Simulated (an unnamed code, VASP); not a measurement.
# Cross-check of Cu2O between VASP and the unnamed code

Wanted: the spread between two codes on one cell, functional and k mesh. The cell is taken from a series of runs on this material, whose earlier steps may have relaxed, scaled, displaced or heated it; both programs get it as it stands.

Program: the unnamed code. Level of theory: plane waves, with VASP 6.6.1 beside it; zone-centre phonons at PBEsol. Results are calculated unless marked as measured.

**1. The structure**

The structure is cubic, space group Pn-3m (No. 224). The conventional cell has a = 4.260 Å, b = 4.260 Å, c = 4.260 Å, α = 90.00°, β = 90.00°, γ = 90.00°. Cu has 2 O at 1.84 Å nearest. O has 4 Cu at 1.84 Å nearest. Farther neighbours and most contacts between anions are not listed.

Structure file:

```
Cu O
1.0
     4.26000    0.00000    0.00000
     0.00000    4.26000    0.00000
     0.00000    0.00000    4.26000
Cu O
4 2
Cartesian
  1.0650 1.0650 1.0650
  1.0650 3.1950 3.1950
  3.1950 3.1950 1.0650
  3.1950 1.0650 3.1950
  0.0000 0.0000 0.0000
  2.1300 2.1300 2.1300
```

**2. VASP: zone-centre phonons, PBEsol**

Second derivatives magnify differences that forces hide, and they need a tight electronic threshold.

Lines of VASP's logs that name or quote its potential files are left out.

File INCAR:

```
SYSTEM = Cu2O
PREC = Accurate
ENCUT = 520
EDIFF = 1E-08
NELM = 100
ISMEAR = 0
SIGMA = 0.01
LREAL = .FALSE.
ALGO = Normal
GGA = PS
NBANDS = 34
LASPH = .TRUE.
LORBIT = 11
LWAVE = .FALSE.
LCHARG = .FALSE.
KPAR = 2
ISIF = 2
IBRION = 8
LEPSILON = .TRUE.
```

File POSCAR:

```
Cu2O
1.0
    4.2600000000      0.0000000000      0.0000000000
    0.0000000000      4.2600000000      0.0000000000
    0.0000000000      0.0000000000      4.2600000000
Cu O
4 2
Direct
    0.2500000000      0.2500000000      0.2500000000
    0.2500000000      0.7500000000      0.7500000000
    0.7500000000      0.7500000000      0.2500000000
    0.7500000000      0.2500000000      0.7500000000
    0.0000000000      0.0000000000      0.0000000000
    0.5000000000      0.5000000000      0.5000000000
```

File KPOINTS:

```
Automatic mesh
0
Gamma
6 6 6
0 0 0
```

Potentials, in the order of the species: Cu and O (PBE family, release 64).

Launch:

```bash
$ mpirun -np 2 vasp_std
```

Numbers of over 12 decimals in the logs are rounded to 6 here.

Log:

```text
[banner, memory and clock lines left out]
running    2 mpi-ranks, on    1 nodes
 distrk:  each k-point on    1 cores,    2 groups
 distr:  one band on    1 cores,    1 groups

 POSCAR found type information on POSCAR CuO
 POSCAR found :  2 types and       6 ions
|                                                                             |
|               ----> ADVICE to this user running VASP <----                  |
|                                                                             |
|     You enforced a specific xc type in the INCAR file but a different       |
|     [... a line on the potential file left out ...]
|     I HOPE YOU KNOW WHAT YOU ARE DOING!                                     |
|                                                                             |

 LDA part: xc-table for (Slater+PW92), standard interpolation
 POSCAR, INCAR and KPOINTS ok, starting setup
 FFT: planning ... GRIDC
 FFT: planning ... GRID_SOFT
 FFT: planning ... GRID
 WAVECAR not read
 entering main loop
       N       E                     dE             d eps       ncg     rms          rms(c)
DAV:   1     0.536207254820E+03    0.53621E+03   -0.25558E+04  1360   0.259E+03
DAV:   2     0.596411862887E+02   -0.47657E+03   -0.46162E+03  1370   0.479E+02
DAV:   3    -0.298263388377E+02   -0.89468E+02   -0.86140E+02  1876   0.229E+02
DAV:   4    -0.361621966665E+02   -0.63359E+01   -0.62287E+01  2084   0.682E+01
DAV:   5    -0.362329028883E+02   -0.70706E-01   -0.70614E-01  1922   0.894E+00    0.193E+01
DAV:   6    -0.338662649893E+02    0.23666E+01   -0.70249E+01  1754   0.158E+02    0.135E+01
DAV:   7    -0.298834805285E+02    0.39828E+01   -0.16616E+01  1776   0.101E+02    0.329E+00
DAV:   8    -0.299949718975E+02   -0.11149E+00   -0.22042E+00  1848   0.964E+00    0.158E+00
DAV:   9    -0.299691128694E+02    0.25859E-01   -0.13931E-01  1914   0.490E+00    0.886E-01
DAV:  10    -0.299567709983E+02    0.12342E-01   -0.70425E-02  1884   0.491E+00    0.277E-01
DAV:  11    -0.299554576971E+02    0.13133E-02   -0.70786E-03  2080   0.109E+00    0.500E-02
DAV:  12    -0.299554534356E+02    0.42615E-05   -0.71510E-04  1676   0.270E-01    0.316E-02
DAV:  13    -0.299554503919E+02    0.30437E-05   -0.22042E-04  1800   0.229E-01    0.153E-02
DAV:  14    -0.299554468752E+02    0.35167E-05   -0.22205E-05  1904   0.102E-01    0.443E-03
DAV:  15    -0.299554466761E+02    0.19906E-06   -0.11046E-06  2062   0.152E-02    0.248E-03
DAV:  16    -0.299554466482E+02    0.27908E-07   -0.50720E-07  1846   0.522E-03    0.263E-04
DAV:  17    -0.299554466574E+02   -0.91650E-08   -0.42026E-08  1202   0.207E-03
   1 F= -.29955447E+02 E0= -.29955447E+02  d E =-.251112E-38
 Linear response reoptimize wavefunctions to high precision
DAV:   1    -0.299554466742E+02   -0.16821E-07   -0.17456E-09   784   0.559E-04
DAV:   2    -0.299554466744E+02   -0.19736E-09   -0.12393E-09   768   0.333E-04
DAV:   3    -0.299554466744E+02    0.13642E-10   -0.41651E-10   746   0.209E-04
 Linear response G [H, r] |phi>, progress :
  Direction:   1
       N       E                     dE             d eps       ncg     rms
RMM:   1    -0.159620928141E+03   -0.15962E+03   -0.42184E+02  2016   0.381E+02
RMM:   2    -0.153775245590E+03    0.58457E+01   -0.25023E+01  1719   0.808E+01
RMM:   3    -0.158164168867E+03   -0.43889E+01   -0.19666E+01  2100   0.301E+01
RMM:   4    -0.158642739584E+03   -0.47857E+00   -0.14743E+00  2068   0.609E+00
RMM:   5    -0.158680562519E+03   -0.37823E-01   -0.16923E-01  2164   0.173E+00
RMM:   6    -0.158684701171E+03   -0.41387E-02   -0.22374E-02  2248   0.491E-01
RMM:   7    -0.158685603248E+03   -0.90208E-03   -0.37072E-03  2199   0.168E-01
RMM:   8    -0.158685719312E+03   -0.11606E-03   -0.74009E-04  2213   0.670E-02
RMM:   9    -0.158685738403E+03   -0.19091E-04   -0.22837E-04  2195   0.326E-02
RMM:  10    -0.158685744127E+03   -0.57234E-05   -0.17257E-04  2108   0.222E-02
RMM:  11    -0.158685743364E+03    0.76244E-06   -0.14785E-04  1974   0.179E-02
RMM:  12    -0.158685743987E+03   -0.62315E-06   -0.15013E-04  1781   0.179E-02
RMM:  13    -0.158685744331E+03   -0.34327E-06   -0.15266E-04  1731   0.180E-02
RMM:  14    -0.158685744850E+03   -0.51982E-06   -0.15765E-04  1730   0.179E-02
 Linear response G [H, r] |phi>, progress :
  Direction:   2
       N       E                     dE             d eps       ncg     rms
RMM:   1    -0.159027307697E+03   -0.15903E+03   -0.41545E+02  2063   0.380E+02
RMM:   2    -0.156360226466E+03    0.26671E+01   -0.25616E+01  1706   0.780E+01
RMM:   3    -0.160418149605E+03   -0.40579E+01   -0.19403E+01  2117   0.299E+01
RMM:   4    -0.160917205329E+03   -0.49906E+00   -0.14257E+00  2072   0.610E+00
RMM:   5    -0.160954084566E+03   -0.36879E-01   -0.16436E-01  2186   0.179E+00
RMM:   6    -0.160958260990E+03   -0.41764E-02   -0.22426E-02  2242   0.503E-01
[...]
RMM:  10    -0.240431092230E+01   -0.16973E-06   -0.65719E-07  1750   0.234E-03
RMM:  11    -0.240431093431E+01   -0.12006E-07   -0.23446E-07  1592   0.117E-03
RMM:  12    -0.240431094889E+01   -0.14585E-07   -0.34538E-07  1408   0.981E-04
RMM:  13    -0.240431095474E+01   -0.58472E-08   -0.39615E-07  1283   0.912E-04
RMM:  14    -0.240431095594E+01   -0.12003E-08   -0.40423E-07  1189   0.968E-04
RMM:  15    -0.240431095629E+01   -0.35248E-09   -0.40626E-07  1234   0.969E-04
[...]
RMM:  11    -0.197800885097E+01   -0.22614E-04   -0.26421E-06  4425   0.259E-03    0.415E-04
RMM:  12    -0.197801781779E+01   -0.89668E-05   -0.25883E-06  4116   0.149E-03    0.804E-05
RMM:  13    -0.197802163574E+01   -0.38180E-05   -0.27870E-06  4504   0.113E-03    0.346E-05
RMM:  14    -0.197802236716E+01   -0.73142E-06   -0.27962E-06  3868   0.103E-03    0.130E-05
RMM:  15    -0.197802310670E+01   -0.73954E-06   -0.27811E-06  3549   0.105E-03    0.794E-06
 change of polarisation eV/A/(eV/A) component  2 :    -0.332     3.818    -0.209
 dielectric tensor                  component  2 :    -0.777     9.937    -0.490
 Linear response to external field, progress :
  Direction:   3
       N       E                     dE             d eps       ncg     rms          rms(c)
RMM:   1    -0.904916976229E+00   -0.90492E+00   -0.40286E+00  3043   0.327E+01
RMM:   2    -0.176225270734E+01   -0.85734E+00    0.15903E+00  3388   0.707E+00    0.151E+00
RMM:   3    -0.188341694173E+01   -0.12116E+00    0.41011E-01  3464   0.362E+00    0.865E-01
RMM:   4    -0.196975264085E+01   -0.86336E-01   -0.37425E-02  3880   0.221E+00    0.106E-01
RMM:   5    -0.197292768053E+01   -0.31750E-02    0.53716E-04  3922   0.879E-01    0.741E-02
RMM:   6    -0.197567144909E+01   -0.27438E-02   -0.81994E-04  3692   0.399E-01    0.364E-02
RMM:   7    -0.197775499569E+01   -0.20835E-02   -0.32054E-04  3665   0.201E-01    0.817E-03
RMM:   8    -0.197789885432E+01   -0.14386E-03   -0.20258E-04  4354   0.846E-02    0.555E-03
RMM:   9    -0.197812400412E+01   -0.22515E-03   -0.16467E-05  4311   0.202E-02    0.254E-03
RMM:  10    -0.197798353173E+01    0.14047E-03   -0.17434E-07  4340   0.841E-03    0.904E-04
RMM:  11    -0.197800586677E+01   -0.22335E-04    0.74751E-07  4421   0.259E-03    0.416E-04
RMM:  12    -0.197801548616E+01   -0.96194E-05    0.15766E-06  4090   0.149E-03    0.863E-05
RMM:  13    -0.197801918936E+01   -0.37032E-05    0.17459E-06  4503   0.113E-03    0.338E-05
RMM:  14    -0.197801996947E+01   -0.78012E-06    0.17233E-06  3908   0.103E-03    0.146E-05
RMM:  15    -0.197802080288E+01   -0.83340E-06    0.16836E-06  3671   0.104E-03    0.863E-06
 change of polarisation eV/A/(eV/A) component  3 :    -0.219    -0.322     3.818
 dielectric tensor                  component  3 :    -0.513    -0.755     9.937
 Linear response DOF=           2
 Linear response progress:
  Degree of freedom:   1/  2
       N       E                     dE             d eps       ncg     rms          rms(c)
RMM:   1    -0.248586079388E+00   -0.24859E+00   -0.29643E-01  7191   0.654E+00
RMM:   2    -0.243123609679E+00    0.54625E-02   -0.11554E-02  5886   0.128E+00    0.157E-01
RMM:   3    -0.243597978090E+00   -0.47437E-03   -0.29703E-03  6974   0.351E-01    0.984E-02
RMM:   4    -0.243925252474E+00   -0.32727E-03   -0.41557E-04  6952   0.133E-01    0.136E-02
RMM:   5    -0.243893510596E+00    0.31742E-04   -0.14476E-05  7109   0.285E-02    0.679E-03
RMM:   6    -0.243896609483E+00   -0.30989E-05   -0.77336E-06  6338   0.872E-03    0.392E-03
RMM:   7    -0.243898807790E+00   -0.21983E-05   -0.32057E-06  6002   0.999E-03    0.232E-03
RMM:   8    -0.243897992972E+00    0.81482E-06   -0.80022E-07  5971   0.638E-03    0.425E-04
RMM:   9    -0.243893750009E+00    0.42430E-05   -0.78113E-08  7397   0.228E-03    0.241E-04
RMM:  10    -0.243892889218E+00    0.86079E-06   -0.59044E-07  7482   0.714E-04    0.163E-04
RMM:  11    -0.243892082338E+00    0.80688E-06   -0.48159E-08  7371   0.466E-04    0.954E-05
RMM:  12    -0.243891898037E+00    0.18430E-06   -0.95294E-07  6855   0.451E-04    0.529E-05
RMM:  13    -0.243891626897E+00    0.27114E-06   -0.47888E-07  8222   0.444E-04    0.120E-05
RMM:  14    -0.243891581195E+00    0.45702E-07   -0.64661E-07  8432   0.386E-04    0.967E-06
RMM:  15    -0.243891488523E+00    0.92672E-07   -0.28264E-07  7870   0.376E-04    0.809E-06
RMM:  16    -0.243891452446E+00    0.36078E-07   -0.45191E-07  8766   0.379E-04    0.202E-06
RMM:  17    -0.243891426509E+00    0.25937E-07   -0.29782E-07  9140   0.374E-04    0.785E-07
RMM:  18    -0.243891422437E+00    0.40714E-08   -0.33799E-07  7467   0.371E-04    0.960E-08
 first order change of Fermi-energy  -0.11768E-03
 force on displaced ion       1 direction 1 :  -9.448  -7.728  -7.728
 Born effective charge ion    1 direction 1 :   0.852   0.403   0.403
 Linear response progress:
  Degree of freedom:   2/  2
       N       E                     dE             d eps       ncg     rms          rms(c)
RMM:   1    -0.372940960336E+00   -0.37294E+00    0.44047E-01  7499   0.477E+00
RMM:   2    -0.361982135826E+00    0.10959E-01   -0.22819E-02  4057   0.177E+00    0.141E-01
RMM:   3    -0.364018981294E+00   -0.20368E-02   -0.87613E-03  4903   0.590E-01    0.742E-02
RMM:   4    -0.364480590535E+00   -0.46161E-03   -0.98785E-04  4364   0.327E-01    0.816E-02
RMM:   5    -0.365147314823E+00   -0.66672E-03   -0.37009E-04  4385   0.187E-01    0.164E-02
RMM:   6    -0.365212961029E+00   -0.65646E-04   -0.19623E-04  5687   0.690E-02    0.810E-03
RMM:   7    -0.365183752513E+00    0.29209E-04   -0.41185E-06  5304   0.156E-02    0.706E-03
RMM:   8    -0.365171501987E+00    0.12251E-04   -0.15910E-06  5467   0.826E-03    0.172E-03
RMM:   9    -0.365151392785E+00    0.20109E-04    0.11878E-08  5595   0.413E-03    0.562E-04
RMM:  10    -0.365146795399E+00    0.45974E-05    0.22759E-07  5649   0.165E-03    0.367E-04
RMM:  11    -0.365146307748E+00    0.48765E-06   -0.58619E-08  4964   0.794E-04    0.109E-04
RMM:  12    -0.365145960382E+00    0.34737E-06    0.22065E-08  5561   0.587E-04    0.473E-05
RMM:  13    -0.365145854069E+00    0.10631E-06   -0.44610E-07  5905   0.517E-04    0.257E-05
RMM:  14    -0.365145827193E+00    0.26876E-07   -0.42497E-07  5613   0.465E-04    0.131E-05
RMM:  15    -0.365145732201E+00    0.94992E-07   -0.47103E-07  6446   0.467E-04    0.183E-06
RMM:  16    -0.365145684190E+00    0.48011E-07   -0.43661E-07  6724   0.455E-04    0.243E-06
RMM:  17    -0.365145716580E+00   -0.32391E-07   -0.46982E-07  6785   0.450E-04    0.238E-07
RMM:  18    -0.365145719010E+00   -0.24296E-08   -0.47053E-07  6248   0.449E-04    0.241E-07
RMM:  19    -0.365145717744E+00    0.12659E-08   -0.47271E-07  5113   0.449E-04    0.369E-08
 first order change of Fermi-energy   0.14931E-03
 force on displaced ion       5 direction 1 : -16.987  -0.000  -0.000
 Born effective charge ion    5 direction 1 :  -1.718   0.000   0.000
 Born effective charges drift removed
 Linear response finished
```

(Part 1 of 3 ends here.)

[Lines on the potential files, build, host, timing and source positions are cut from VASP's logs without a mark.]

[Logs are printed without paths, hosts, clocks, repeated set-up lines and the standing remarks that a program may print on its own settings, such as how far it seeks lower states.]

[Hosts, paths, dates, database ids (printed as entryN), source tags and the programs' standing remarks are cut or masked in the printed files.]
